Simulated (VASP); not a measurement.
# CaSe (P1) in VASP: further runs, part 2 of 2

VASP 6.6.1. Earlier steps stand in the parts before.

## (3) Single point, PBE

INCAR reads:

```
SYSTEM = CaSe
PREC = Accurate ; ENCUT = 400
EDIFF = 1E-6 ; ISMEAR = -1
SIGMA = 0.2241 ; LREAL = Auto
LASPH = .TRUE. ; NELM = 120
ALGO = Normal ; ISIF = 2
LWAVE = .FALSE. ; LCHARG = .TRUE.
GGA = PE ; LELF = .TRUE.
LVHAR = .TRUE. ; NBANDS = 78
GGA_COMPAT = .FALSE. ; ISYM = -1
```

KPOINTS reads:

```
explicit points
4
Reciprocal
  0.25000000   0.25000000   0.25000000 2
  0.25000000   0.25000000   0.75000000 2
  0.25000000   0.75000000   0.25000000 2
  0.25000000   0.75000000   0.75000000 2
```

POSCAR reads:

```
CaSe
1.0
   -6.1028400426      0.0000000000      6.1028400426
   -6.1028400426     -6.1028400426      0.0000000000
    0.0000000000     -6.1028400426      6.1028400426
Ca Se
8 8
Direct
    0.0056623637      0.4694411913     -0.0321479014
    0.0090396438     -0.0844347052      0.0091413997
   -0.0288979391      0.5460502777      0.5363285744
    0.0206145826      0.0329724356      0.4968302428
    0.4728631227      0.5969286389     -0.0384026123
    0.5206775006      0.0054957200     -0.0525574155
    0.5113484014      0.4770306086      0.4590883065
    0.4980072358     -0.0133679565      0.5260923566
    0.2469189737      0.7161929478      0.2395499456
    0.2499860703      0.2656650000      0.2711472017
    0.2150046521      0.7630232756      0.7403272851
    0.2604271927      0.2336178714      0.7586273715
    0.7459703955      0.7851397000      0.2459246825
    0.7588270326      0.2393130067      0.2629221787
    0.7202291014      0.7434617274      0.7679365619
    0.7415407365      0.2822036114      0.7406341094
```

Potentials or basis: VASP PAW PBE potentials, release 64 (Ca_sv, Se).

The run is started by

```sh
$ cat potpaw_PBE.64/Ca_sv/POTCAR potpaw_PBE.64/Se/POTCAR > POTCAR
$ mpirun -np 1 vasp_std > vasp.out
```

OUTCAR:

```text
SYSTEM = CaSe
   PREC = Accurate
   ENCUT = 400
   EDIFF = 1E-6
   ISMEAR = -1
   LREAL = Auto
   LASPH = .TRUE.
   NELM = 120
   ISIF = 2
   GGA = PE
   ISYM = -1

 ion  position               nearest neighbor table
   1  0.006  0.469  0.968-  12 2.73  14 2.95
   2  0.009  0.916  0.009-  13 2.49  11 2.62   9 2.87
   3  0.971  0.546  0.536-  15 2.64   9 2.83
   4  0.021  0.033  0.497-  11 2.72  10 2.82
   5  0.473  0.597  0.962-  15 2.44   9 2.53
   6  0.521  0.005  0.947-  15 2.72  12 2.76
   7  0.511  0.477  0.459-  14 2.67   9 2.96
[... 474 lines left out ...]
  Total        6.5247139     10.9039462     -0.8095572     -5.1738659      0.2564849     -0.6608817
  in kB       22.9956715     38.4298178     -2.8531997    -18.2347490      0.9039540     -2.3292084
  external PRESSURE =      19.5240965 kB  Pullay stress =       0.0000000 kB

 VOLUME and BASIS-vectors are now :
 -----------------------------------------------------------------------------
  energy-cutoff  :      400.00
  volume of cell :      454.60
      direct lattice vectors                 reciprocal lattice vectors
    -6.102840043  0.000000000  6.102840043    -0.081929069  0.081929069  0.081929069
    -6.102840043 -6.102840043  0.000000000    -0.081929069 -0.081929069 -0.081929069
     0.000000000 -6.102840043  6.102840043     0.081929069 -0.081929069  0.081929069

 POSITION                                       TOTAL-FORCE (eV/Angst)
 -----------------------------------------------------------------------------------
     -2.89948     -8.77157      5.94120         0.152733     -1.187297      1.163142
     -5.64272     -5.64334      0.11096        -2.117867     -1.759262     -0.508344
     -9.25894     -6.60558      9.19961         0.626506      2.558313     -0.418785
     -0.32703     -3.23330      3.15788        -0.379619     -0.134550     -1.213268
     -6.52877     -9.51144      8.75428         3.949811      2.502137      0.297833
     -3.21115     -5.81563      8.95970        -0.464458     -1.981549      1.017940
[... 8 lines left out ...]
     -8.93267     -9.22382      9.08204        -3.026569     -0.198001      0.766463
     -6.24775     -6.24221      9.04548         0.322397      0.183558      0.019335
 -----------------------------------------------------------------------------------
    total drift:                               -0.005743      0.019566     -0.018589

  FREE ENERGIE OF THE ION-ELECTRON SYSTEM (eV)
  ---------------------------------------------------
  free  energy   TOTEN  =       -70.7752955889 eV

  energy  without entropy=      -70.7160551269  energy(sigma->0) =      -70.74567536
```

Run time: 2.8 min. Hardware: 1 thread of Intel Xeon Platinum 8488C (Sapphire Rapids), shared host; peak memory 0.42 GiB.

Results:

```
Free energy            : -70.7753 eV
Pressure               : 2.0 GPa
Largest force          : 4.685 eV/Å
Band gap on the k mesh : 1.98 eV
```

Forces on the atoms (eV/Å):
```
Ca   0.153 -1.187  1.163
Ca  -2.118 -1.759 -0.508
Ca   0.627  2.558 -0.419
Ca  -0.380 -0.135 -1.213
Ca   3.950  2.502  0.298
Ca  -0.464 -1.982  1.018
Ca  -0.386 -1.122  0.475
Ca  -0.650  0.460 -1.711
Se  -0.550 -2.260  0.479
Se   0.013  0.387 -0.307
Se  -0.053  1.479  0.777
Se   0.014  0.313 -0.625
Se   2.639 -0.084 -0.224
Se  -0.089  0.844  0.011
Se  -3.027 -0.198  0.766
Se   0.322  0.184  0.019
```

Levels at points of the mesh, in eV from the valence-band top:
```
           k point  band 60  band 61  band 62  band 63  band 64  band 65  band 66  band 67  band 68  band 69
(0.25, 0.25, 0.25)    -0.83    -0.68    -0.47    -0.24     0.00     1.98     2.23     2.37     2.91     3.18
```

Caveat: the atoms stand as in a frame of molecular dynamics; a shifted mesh leaves out Γ, where band edges can lie; forces of over 1 eV/Å act on the atoms, so gaps and moduli don't describe the material at rest. A k mesh can miss the band edges.

## (4) Single point, PBE

INCAR reads:

```
SYSTEM = CaSe
PREC = Accurate
ENCUT = 400
EDIFF = 1E-6
ISMEAR = -1
SIGMA = 0.2241
LREAL = Auto
LASPH = .True.
NELM = 120
ALGO = Normal
ISIF = 2
LWAVE = .False.
LCHARG = .False.
GGA = PE
NBANDS = 78
GGA_COMPAT = .False.
ISYM = -1
```

KPOINTS is that of step 3.

POSCAR reads:

```
CaSe
1.0
   -6.1028400426      0.0000000000      6.1028400426
   -6.1028400426     -6.1028400426      0.0000000000
    0.0000000000     -6.1028400426      6.1028400426
Ca Se
8 8
Direct
   -0.0308654657      0.4714505017     -0.0156699175
   -0.0234605526     -0.0838661994      0.0348644235
   -0.0230625412      0.5287938038      0.5525853498
    0.0234834928      0.0333313668      0.4844249529
    0.4661683708      0.5706806955     -0.0278095114
    0.5487531996      0.0080220028     -0.0651347565
    0.4988472545      0.4834642526      0.4665011667
    0.5237641783     -0.0146461319      0.5068777780
    0.2692084322      0.7183008189      0.2281549230
    0.2422514747      0.2789560251      0.2748069732
    0.2006406020      0.7632537421      0.7429604034
    0.2605049434      0.2231177600      0.7609665283
    0.7440107341      0.7841230422      0.2654907369
    0.7527411775      0.2302818016      0.2719199567
    0.7178300544      0.7574026138      0.7636226687
    0.7353360843      0.2980072372      0.7278243357
```

The run is started by

```sh
$ cat potpaw_PBE.64/Ca_sv/POTCAR potpaw_PBE.64/Se/POTCAR > POTCAR
$ mpirun -np 1 vasp_std > vasp.out
```

Run time: 3 min. Hardware: 1 thread of Intel Xeon Platinum 8488C (Sapphire Rapids), shared host; peak memory 0.42 GiB.

It converged, with:

```
Free energy            : -70.7660 eV
Pressure               : 1.9 GPa
Largest force          : 5.462 eV/Å
Band gap on the k mesh : 2.24 eV
```

Forces in eV/Å, atoms in the order of the input:
```
Ca  -0.564 -0.304  1.409
Ca  -5.455  0.272 -0.034
Ca   0.010  2.382 -0.335
Ca  -0.472 -0.073 -0.709
Ca   1.888  2.506 -0.084
Ca   0.059 -2.368  0.156
Ca  -0.104 -0.987  0.506
Ca   0.159 -0.779 -1.736
Se  -0.126 -2.765  0.103
Se   0.067  0.456 -0.278
Se   0.165  0.662  0.867
Se  -0.119 -0.323 -0.380
Se   5.176  0.035 -0.382
Se  -0.273  0.577 -0.120
Se  -0.878  0.530  0.736
Se   0.468  0.180  0.281
```

Stress tensor (GPa, compression positive):
```
 2.78 -1.59  0.16
-1.59  3.39 -0.31
 0.16 -0.31 -0.37
```

Levels at points of the mesh, in eV from the valence-band top:
```tsv
k point	band 60	band 61	band 62	band 63	band 64	band 65	band 66	band 67	band 68	band 69
(0.25, 0.25, 0.25)	-0.82	-0.68	-0.39	-0.16	0.00	2.24	2.31	2.46	2.90	3.37
```

Caveat: the atoms stand as in a frame of molecular dynamics; a shifted mesh leaves out Γ, where band edges can lie; forces of over 1 eV/Å act on the atoms, so gaps and moduli don't describe the material at rest.

## (5) The runs side by side

| cell | gap on the mesh (eV) | pressure (GPa) | largest force (eV/Å) |
| --- | --- | --- | --- |
| as given, atomic positions A | 2.20 | -1.3 | 2.28 |
| as given, atomic positions B | 1.98 | 2.0 | 4.69 |
| as given, atomic positions C | 2.24 | 1.9 | 5.46 |

Alike in all rows: task single point; level PBE; potentials or basis VASP PAW PBE potentials, release 64 (Ca_sv, Se); no spin polarisation; k mesh 2 × 2 × 2, shifted; cutoff (eV) 400; smearing fermi-dirac 0.2241 eV.

Caveats: the atoms stand as in a frame of molecular dynamics; a shifted mesh leaves out Γ, where band edges can lie; forces of over 1 eV/Å act on the atoms, so gaps and moduli don't describe the material at rest.

Total energies depend on the potentials used, so only differences within one code and one set of settings carry meaning.
